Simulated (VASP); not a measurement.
# CuSn (P6_3/mmc) in VASP: notebook, part 2 of 2

VASP 6.6.1. Earlier steps stand in the parts before.

## (3) Single point, r2SCAN

This run uses another cell than the first one, of 18.58 Å³/atom, 0.961 times its volume.

Contents of POSCAR:

```
CuSn
1.0
    4.1338332519      0.0000000000      0.0000000000
   -2.0669166260      3.5800046111      0.0000000000
    0.0000000000      0.0000000000      5.0230966195
Cu Sn
2 2
Direct
    0.0000000000      0.0000000000      0.0000000000
    0.0000000000      0.0000000000      0.5000000000
    0.3333333333      0.6666666667      0.2500000000
    0.6666666667      0.3333333333      0.7500000000
```

Contents of INCAR.step1:

```
SYSTEM = CuSn
ALGO = Normal
EDIFF = 1E-4
ENCUT = 520
GGA = PE
ISMEAR = 0
LASPH = .TRUE.
LCHARG = .FALSE.
LREAL = .FALSE.
LWAVE = .TRUE.
NBANDS = 33
NELM = 80
PREC = Accurate
SIGMA = 0.1
```

Contents of INCAR.step2:

```
SYSTEM = CuSn
ALGO = Normal
EDIFF = 1E-7
ENCUT = 520
ISIF = 2
ISMEAR = 0
ISTART = 1
LASPH = .TRUE.
LCHARG = .FALSE.
LMIXTAU = .TRUE.
LREAL = .FALSE.
LWAVE = .FALSE.
METAGGA = R2SCAN
NBANDS = 33
NELM = 80
PREC = Accurate
SIGMA = 0.1
```

Contents of KPOINTS:

```
k-points
0
G
  12 12 10
  0 0 0
```

Potentials or basis: VASP PAW PBE potentials, release 64 (Cu, Sn_d).

Launch:

```bash
> cat potpaw_PBE.64/Cu/POTCAR potpaw_PBE.64/Sn_d/POTCAR > POTCAR
> cp INCAR.step1 INCAR
> mpirun -np 1 vasp_std > vasp.out
> cp INCAR.step2 INCAR
> mpirun -np 1 vasp_std > vasp.out
```

OUTCAR:

```text
SYSTEM = CuSn
   EDIFF = 1E-7
   ENCUT = 520
   ISIF = 2
   ISMEAR = 0
   ISTART = 1
   LASPH = .TRUE.
   LREAL = .FALSE.
   METAGGA = R2SCAN
   NELM = 80
   PREC = Accurate

 ion  position               nearest neighbor table
   1  0.000  0.000  0.000-   2 2.51   2 2.51   4 2.70   3 2.70   3 2.70   4 2.70   4 2.70   3 2.70

   2  0.000  0.000  0.500-   1 2.51   1 2.51   4 2.70   3 2.70   3 2.70   4 2.70   4 2.70   3 2.70

   3  0.333  0.667  0.250-   1 2.70   2 2.70   1 2.70   2 2.70   1 2.70   2 2.70   4 3.46   4 3.46
                             4 3.46   4 3.46   4 3.46   4 3.46
   4  0.667  0.333  0.750-   1 2.70   2 2.70   1 2.70   2 2.70   1 2.70   2 2.70   3 3.46   3 3.46
                             3 3.46   3 3.46   3 3.46   3 3.46

  LATTYP: Found a hexagonal cell.
 ALAT       =     4.1338332519
 C/A-ratio  =     1.2151183450

  Lattice vectors:

 A1 = (   4.1338332519,   0.0000000000,   0.0000000000)
 A2 = (  -2.0669166260,   3.5800046111,   0.0000000000)
 A3 = (   0.0000000000,   0.0000000000,   5.0230966195)

[... 172 lines left out ...]

 Free energy of the ion-electron system (eV)
  ---------------------------------------------------
  ext. energy  EPLUGINS =         0.00000000
  ---------------------------------------------------
  free energy    TOTEN  =       -71.10761545 eV

  energy without entropy =      -71.10202659  energy(sigma->0) =      -71.10482102

 E-fermi :   8.3872     XC(G=0): -12.2292

 val. band max:        8.3856218490   @ k =   0.2500   0.1667   0.3000
 cond. band min:       8.3920151895   @ k =   0.1667   0.1667   0.3000
 fundamental gap:      0.0063933406
 Fermi energy:         8.3871736903

 k-point     1 :       0.0000    0.0000    0.0000
  band No.  band energies     occupation
      1     -13.7847      2.00000
      2     -13.7847      2.00000
      3     -13.7467      2.00000
      4     -13.7065      2.00000
      5     -13.7064      2.00000
      6     -13.6997      2.00000
[... 853 lines left out ...]
     32      15.9523      0.00000
     33      17.4853      0.00000

 [... further k-points ...]
[... 5 lines left out ...]
  --------------------------------------------------------------------------------------
  -------------------------------------------------------------------------------------
  Total        0.1111032      0.1111032      0.1049305     -0.0000000     -0.0000000     -0.0000000
  in kB        2.3945788      2.3945788      2.2615398     -0.0000000     -0.0000000     -0.0000000
  external PRESSURE =       2.3502325 kB  Pullay stress =       0.0000000 kB

 VOLUME and BASIS-vectors are now :
 -----------------------------------------------------------------------------
  energy-cutoff  :      520.00
  volume of cell :       74.34
      direct lattice vectors                 reciprocal lattice vectors
     4.133833252  0.000000000  0.000000000     0.241906226  0.139664625  0.000000000
    -2.066916626  3.580004611  0.000000000     0.000000000  0.279329249  0.000000000
     0.000000000  0.000000000  5.023096620     0.000000000  0.000000000  0.199080383

 POSITION                                       TOTAL-FORCE (eV/Angst)
 -----------------------------------------------------------------------------------
      0.00000      0.00000      0.00000        -0.000000      0.000000      0.000000
      0.00000      0.00000      2.51155        -0.000000      0.000000      0.000000
     -0.00000      2.38667      1.25577         0.000000      0.000000     -0.000000
      2.06692      1.19333      3.76732        -0.000000     -0.000000     -0.000000
 -----------------------------------------------------------------------------------
    total drift:                                0.000000     -0.000000      0.000000

  FREE ENERGIE OF THE ION-ELECTRON SYSTEM (eV)
  ---------------------------------------------------
  free  energy   TOTEN  =       -71.1076154508 eV

  energy  without entropy=      -71.1020265942  energy(sigma->0) =      -71.10482102
```

OUTCAR.step1:

```text
SYSTEM = CuSn
   EDIFF = 1E-4
   ENCUT = 520
   GGA = PE
   ISMEAR = 0
   LASPH = .TRUE.
   LREAL = .FALSE.
   NELM = 80
[... 1098 lines left out ...]
      0.00000      0.00000      2.51155         0.000000      0.000000     -0.000000
     -0.00000      2.38667      1.25577         0.000000     -0.000000      0.000000
      2.06692      1.19333      3.76732        -0.000000      0.000000     -0.000000
 -----------------------------------------------------------------------------------
    total drift:                                0.000000     -0.000000      0.000000

  FREE ENERGIE OF THE ION-ELECTRON SYSTEM (eV)
  ---------------------------------------------------
  free  energy   TOTEN  =       -15.2138549153 eV

  energy  without entropy=      -15.2078544593  energy(sigma->0) =      -15.21085469
```

It took 12 min on 1 thread of Intel Xeon 6975P-C, shared host; peak memory 0.37 GiB.

What came out:

```
Free energy            : -71.1076 eV
Pressure               : 0.2 GPa
Band gap on the k mesh : zero (band 25 reaches 10.73 eV, above the bottom of band 26 at 5.86 eV)
```

Levels at points of the mesh, in eV from the Fermi level:
```tsv
k point	band 22	band 23	band 24	band 25	band 26	band 27	band 28	band 29
(0.00, 0.00, 0.00)	-2.98	-1.45	1.14	1.14	2.35	2.35	3.87	4.36
(0.50, 0.00, 0.00)	-2.98	-2.25	-1.84	-1.78	-0.98	0.92	3.39	4.96
(0.00, 0.00, 0.50)	-3.59	2.11	2.11	2.34	2.34	2.34	2.34	5.03
(0.50, 0.00, 0.50)	-3.44	-3.19	-3.19	0.25	0.25	1.87	1.87	6.92
```

Caveat: the PAW data sets were made with another functional, which shifts forces and pressure a little; spin-orbit coupling is left out, which moves the levels of the heavy elements.
